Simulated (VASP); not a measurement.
# LuSi2Os2 (I4/mmm) in VASP: single point with r2SCAN

Aim: the single point of LuSi2Os2 with r2SCAN.

Everything below comes from runs of VASP 6.6.1. Logs are shortened: lines on timing, memory, paths and dates and some standing lists are left out, and cuts for length are marked.

## (1) The cell of the first run

Symmetry: I4/mmm, No. 139, tetragonal system. The conventional cell has a = 4.118 Å, b = 4.118 Å, c = 9.569 Å, α = 90.00°, β = 90.00°, γ = 90.00°. Within 3.2 Å of Os (site symmetry -4m2) lie 4 Si at 2.38 Å and 4 Os at 2.91 Å and 4 Lu at 3.16 Å. Within 4.2 Å of Lu (site symmetry 4/mmm) lie 10 Si at 3.15 to 3.59 Å and 8 Os at 3.16 Å and 4 Lu at 4.12 Å. Within 3.2 Å of Si (site symmetry 4mm) lie 4 Os at 2.38 Å and 1 Si at 2.39 Å and 4 Lu at 3.15 Å.

## (2) Single point, r2SCAN

POSCAR

```
LuSi2Os2
1.0
    0.0000000000      4.1178330000      0.0000000000
    4.1178330000      0.0000000000      0.0000000000
    2.0589170000      2.0589170000     -4.7845310000
Os Lu Si
2 1 2
Direct
    0.7500000000      0.2500000000      0.5000000000
    0.2500000000      0.7500000000      0.5000000000
    0.0000000000      0.0000000000      0.0000000000
    0.3750000000      0.3750000000      0.2500000000
    0.6250000000      0.6250000000      0.7500000000
```

INCAR.step1

```
SYSTEM = LuSi2Os2
ALGO = Normal
EDIFF = 1E-4
ENCUT = 520
GGA = PE
ISMEAR = 1
LASPH = .True.
LCHARG = .False.
LREAL = .False.
LWAVE = .True.
NBANDS = 32
NELM = 100
PREC = Accurate
SIGMA = 0.0621
```

INCAR.step2

```
SYSTEM = LuSi2Os2
ALGO = Normal
EDIFF = 1E-6
ENCUT = 520
ISIF = 2
ISMEAR = 1
ISTART = 1
LASPH = .True.
LCHARG = .False.
LMIXTAU = .True.
LREAL = .False.
LWAVE = .False.
METAGGA = R2SCAN
NBANDS = 32
NELM = 100
PREC = Accurate
SIGMA = 0.0621
```

KPOINTS

```
k-points
0
Gamma
  7 7 7
  0 0 0
```

Potentials or basis: VASP PAW PBE potentials, release 64 (Os, Lu, Si).

Launch:

```bash
$ cat potpaw_PBE.64/Os/POTCAR potpaw_PBE.64/Lu/POTCAR potpaw_PBE.64/Si/POTCAR > POTCAR
$ cp INCAR.step1 INCAR
$ mpirun -np 1 vasp_std > vasp.out
$ cp INCAR.step2 INCAR
$ mpirun -np 1 vasp_std > vasp.out
```

OUTCAR:

```text
SYSTEM = LuSi2Os2
   EDIFF = 1E-6
   ENCUT = 520
   ISIF = 2
   ISMEAR = 1
   ISTART = 1
   LASPH = .True.
   LREAL = .False.
   METAGGA = R2SCAN
   NELM = 100
   PREC = Accurate

 ion  position               nearest neighbor table
   1  0.750  0.250  0.500-   4 2.38   5 2.38   5 2.38   4 2.38   2 2.91   2 2.91   2 2.91   2 2.91
                             3 3.16   3 3.16   3 3.16   3 3.16
   2  0.250  0.750  0.500-   4 2.38   5 2.38   5 2.38   4 2.38   1 2.91   1 2.91   1 2.91   1 2.91
                             3 3.16   3 3.16   3 3.16   3 3.16
   3  0.000  0.000  0.000-   5 3.15   4 3.15   5 3.15   4 3.15   4 3.15   5 3.15   5 3.15   4 3.15
                             1 3.16   2 3.16   2 3.16   1 3.16   2 3.16   1 3.16   2 3.16   1 3.16
   4  0.375  0.375  0.250-   2 2.38   1 2.38   1 2.38   2 2.38   5 2.39   3 3.15   3 3.15   3 3.15
                             3 3.15
   5  0.625  0.625  0.750-   2 2.38   1 2.38   1 2.38   2 2.38   4 2.39   3 3.15   3 3.15   3 3.15
                             3 3.15

  LATTYP: Found a body centered tetragonal cell.
 ALAT       =     4.1178330000
 C/A-ratio  =     2.3238101205

  Lattice vectors:

 A1 = (  -2.0589170000,   2.0589160000,   4.7845310000)
 A2 = (   2.0589160000,  -2.0589170000,   4.7845310000)
 A3 = (   2.0589170000,   2.0589170000,  -4.7845310000)

Analysis of symmetry for initial positions (statically):
=====================================================================
 Subroutine PRICEL returns:
 Original cell was already a primitive cell.

 Routine SETGRP: Setting up the symmetry group for a
 body centered tetragonal supercell.

 Subroutine GETGRP returns: Found 16 space group operations
 (whereof 16 operations were pure point group operations)
 out of a pool of 16 trial point group operations.

The static configuration has the point symmetry D_4h.

Analysis of symmetry for dynamics (positions and initial velocities):
=====================================================================
 Subroutine PRICEL returns:
 Original cell was already a primitive cell.

 Routine SETGRP: Setting up the symmetry group for a
 body centered tetragonal supercell.

 Subroutine GETGRP returns: Found 16 space group operations
 (whereof 16 operations were pure point group operations)
 out of a pool of 16 trial point group operations.

The dynamic configuration has the point symmetry D_4h.

 Subroutine INISYM returns: Found 16 space group operations
 (whereof 16 operations are pure point group operations),
 and found     1 'primitive' translations

----------------------------------------------------------------------------------------

                                     Primitive cell

  volume of cell :      81.1291

  direct lattice vectors                    reciprocal lattice vectors
     0.000000000  4.117833000  0.000000000     0.000000000  0.242846177  0.104503476
     4.117833000  0.000000000  0.000000000     0.242846177  0.000000000  0.104503476
     2.058917000  2.058917000 -4.784531000     0.000000000  0.000000000 -0.209006902

  length of vectors
     4.117833000  4.117833000  5.600894153     0.264377083  0.264377083  0.209006902

  position of ions in fractional coordinates (direct lattice)
     0.750000000  0.250000000  0.500000000
     0.250000000  0.750000000  0.500000000
     0.000000000  0.000000000  0.000000000
     0.375000000  0.375000000  0.250000000
     0.625000000  0.625000000  0.750000000

  ion indices of the primitive-cell ions
   primitive index   ion index
                 1           1
                 2           2
                 3           3
                 4           4
                 5           5

----------------------------------------------------------------------------------------

 KPOINTS: k-points

Automatic generation of k-mesh.
 Grid dimensions read from file:
 generate k-points for:    7    7    7

 Generating k-lattice:

  Cartesian coordinates                     Fractional coordinates (reciprocal lattice)
     0.000000000  0.034692311  0.014929068     0.142857143  0.000000000  0.000000000
     0.034692311  0.000000000  0.014929068     0.000000000  0.142857143  0.000000000
     0.000000000  0.000000000 -0.029858129     0.000000000  0.000000000  0.142857143

  Length of vectors
     0.037768155  0.037768155  0.029858129

  Shift w.r.t. Gamma in fractional coordinates (k-lattice)
     0.000000000  0.000000000  0.000000000

 Subroutine IBZKPT returns following result:
 ===========================================

 Found     40 irreducible k-points:

 Following reciprocal coordinates:
            Coordinates               Weight
  0.000000  0.000000  0.000000      1.000000
  0.142857  0.000000  0.000000      8.000000
  0.285714  0.000000  0.000000      8.000000
  0.428571  0.000000  0.000000      8.000000
  0.142857  0.142857  0.000000      8.000000
  0.285714  0.142857  0.000000     16.000000
[... 16 lines left out ...]
  0.285714  0.285714  0.142857      8.000000
  0.428571  0.285714  0.142857     16.000000
 [... further k-points ...]
   k-points           NKPTS =     40   k-points in BZ     NKDIM =     40   number of bands    NBANDS=     32
   number of dos      NEDOS =    301   number of ions     NIONS =      5
   total plane-waves  NPLWV =  43008
   dimension x,y,z NGX =    32 NGY =   32 NGZ =   42
   dimension x,y,z NGXF=    64 NGYF=   64 NGZF=   84
   ions per type =               2   1   2
   NGX,Y,Z   is equivalent  to a cutoff of  12.92, 12.92, 12.47 a.u.
   NGXF,Y,Z  is equivalent  to a cutoff of  25.84, 25.84, 24.93 a.u.
 SYSTEM =  LuSi2Os2
   PREC   = accura    normal or accurate (medium, high low for compatibility)
   ISTART =      1    job   : 0-new  1-cont  2-samecut
   ICHARG =      0    charge: 1-file 2-atom 10-const
   ISPIN  =      1    spin polarized calculation?
   LNONCOLLINEAR =      F non collinear calculations
   LSORBIT =      F    spin-orbit coupling
   LASPH  =      T    aspherical Exc in radial PAW
   ENCUT  =  520.0 eV  38.22 Ry    6.18 a.u.   7.66  7.66 10.41*2*pi/ulx,y,z
   NELM   =    100;   NELMIN=  2; NELMDL=  0     # of ELM steps
   EDIFF  = 0.1E-05   stopping-criterion for ELM
   LREAL  =      F    real-space projection
   EDIFFG = 0.1E-04   stopping-criterion for IOM
   NSW    =      0    number of steps for IOM
   IBRION =     -1    ionic relax: 0-MD 1-quasi-New 2-CG
   NFREE  =      0    steps in history (QN), initial steepest desc. (CG)
   ISIF   =      2    stress and relaxation
   ISYM   =      2    0-nonsym 1-usesym 2-fastsym
   POTIM  = 0.5000    time-step for ionic-motion
   TEBEG  =    0.0;   TEEND  =   0.0 temperature during run
   PSTRESS=    0.0 pullay stress
   NELECT =      49.0000    total number of electrons
   NUPDOWN=      -1.0000    fix difference up-down
   EMIN   =  10.00;   EMAX   =-10.00  energy-range for DOS
   EFERMI =   0.00;   METHOD = LEGACY
   ISMEAR =     1;   SIGMA  =   0.06  broadening in eV -4-tet -1-fermi 0-gaus
   EFERMI_NEDOS =   21; number of points for ismear=-14 and -15
   IALGO  =     38    algorithm
   IMIX   =      4    mixing-type and parameters
     AMIX     =   0.40;   BMIX     =  1.00
     AMIX_MAG =   1.60;   BMIX_MAG =  1.00
  volume/ion in A,a.u.               =      16.23       109.50
  Fermi-wavevector in a.u.,A,eV,Ry     =   1.383825  2.615051 26.054780  1.914972
  Thomas-Fermi vector in A             =   2.508387
   LORBIT       =      0    0 simple, 1 ext, 2 COOP (PROOUT), +10 PAW based schemes
   METAGGA = R2SCAN    functional components
   LHFCALC =     F    Hartree Fock is set to
   AEXX    =    0.0000 exact exchange contribution
   IVDW    =     0    specifies the selected vdW correction
   LEPSILON=     F    determine dielectric tensor
   LRPA    =     F    only Hartree local field effects (RPA)
 non-spin polarized calculation
 Methfessel and Paxton  Order N= 1 SIGMA  =   0.06
  energy-cutoff  :      520.00
  volume of cell :       81.13
 maximum number of plane-waves:      2201
   NGX = 15   NGY = 15   NGZ = 21

 number of electron      48.9999998 magnetization

 Free energy of the ion-electron system (eV)
  ---------------------------------------------------
  ext. energy  EPLUGINS =         0.00000000
  ---------------------------------------------------
  free energy    TOTEN  =      -165.36745595 eV

  energy without entropy =     -165.36600074  energy(sigma->0) =     -165.36697088

 E-fermi :   7.0987     XC(G=0): -13.1578

 val. band max:        7.0798100397   @ k =   0.1429   0.1429   0.0000
 cond. band min:       7.1005586471   @ k =  -0.1429   0.0000   0.1429
 fundamental gap:      0.0207486074
 Fermi energy:         7.0987047988

 k-point     1 :       0.0000    0.0000    0.0000
  band No.  band energies     occupation
      1     -50.7423      2.00000
      2     -20.7930      2.00000
      3     -20.7929      2.00000
      4     -20.6530      2.00000
      5      -4.9837      2.00000
      6      -1.1921      2.00000
[... 24 lines left out ...]
     31      11.7293      0.00000
     32      11.8397      0.00000

 k-point     2 :       0.1429    0.0000    0.0000
  band No.  band energies     occupation
      1     -50.7421      2.00000
      2     -20.8024      2.00000
      3     -20.7918      2.00000
      4     -20.6530      2.00000
      5      -4.7376      2.00000
      6      -1.1972      2.00000
[... 24 lines left out ...]
     31      12.1451      0.00000
     32      12.7358      0.00000
[... 733 lines left out ...]
     31      12.1861      0.00000
     32      12.9870      0.00000

 k-point    24 :       0.4286    0.2857    0.1429
  band No.  band energies     occupation
      1     -50.7410      2.00000
      2     -20.8350      2.00000
      3     -20.8161      2.00000
      4     -20.6496      2.00000
      5      -2.9858      2.00000
      6      -1.0160      2.00000
[... 24 lines left out ...]
     31      12.1868      0.00000
     32      13.0416      0.00000

 [... further k-points ...]

------------------------ aborting loop because EDIFF is reached ----------------------------------------

  FORCE on cell =-STRESS in cart. coord.  units (eV):
  Direction    XX          YY          ZZ          XY          YZ          ZX
  --------------------------------------------------------------------------------------
  -------------------------------------------------------------------------------------
  Total        0.7607258      0.7607258     -0.4007370     -0.0000000      0.0000000      0.0000000
  in kB       15.0231811     15.0231811     -7.9139470     -0.0000000      0.0000008      0.0000008
  external PRESSURE =       7.3774717 kB  Pullay stress =       0.0000000 kB

 VOLUME and BASIS-vectors are now :
 -----------------------------------------------------------------------------
  energy-cutoff  :      520.00
  volume of cell :       81.13
      direct lattice vectors                 reciprocal lattice vectors
     0.000000000  4.117833000  0.000000000     0.000000000  0.242846177  0.104503476
     4.117833000  0.000000000  0.000000000     0.242846177  0.000000000  0.104503476
     2.058917000  2.058917000 -4.784531000     0.000000000  0.000000000 -0.209006902

 POSITION                                       TOTAL-FORCE (eV/Angst)
 -----------------------------------------------------------------------------------
      2.05892      4.11783     -2.39227        -0.000000     -0.000000      0.000000
      4.11783      2.05892     -2.39227         0.000000      0.000000      0.000000
      0.00000      0.00000      0.00000        -0.000000     -0.000000      0.000000
      2.05892      2.05892     -1.19613         0.000000      0.000000     -0.316962
      4.11783      4.11783     -3.58840        -0.000000     -0.000000      0.316962
 -----------------------------------------------------------------------------------
    total drift:                                0.000000     -0.000000     -0.000000

  FREE ENERGIE OF THE ION-ELECTRON SYSTEM (eV)
  ---------------------------------------------------
  free  energy   TOTEN  =      -165.3674559464 eV

  energy  without entropy=     -165.3660007437  energy(sigma->0) =     -165.36697088
```

Run time: 6.6 min. Hardware: 1 thread of Intel Xeon 8259CL, shared host; peak memory 0.3 GiB.

Results:

```yaml
Free_energy: -165.3675 eV
Pressure: 0.7 GPa
Largest_force: 0.317 eV/Å
Band_gap_on_the_k_mesh: zero (an odd number of electrons rules out a gap without spin polarisation)
```

Forces on the atoms (eV/Å):
```
Os   0.000  0.000  0.000
Os   0.000  0.000  0.000
Lu   0.000  0.000  0.000
Si   0.000  0.000 -0.317
Si   0.000  0.000  0.317
```

Levels at points of the mesh, in eV from the Fermi level:
```tsv
k point	band 21	band 22	band 23	band 24	band 25	band 26	band 27	band 28
(0.00, 0.00, 0.00)	-1.13	-1.13	-0.32	-0.32	-0.17	0.49	2.68	3.46
```

Caveat: the PAW data sets were made with another functional, which shifts forces and pressure a little; spin-orbit coupling is left out, which moves the levels of the heavy elements.
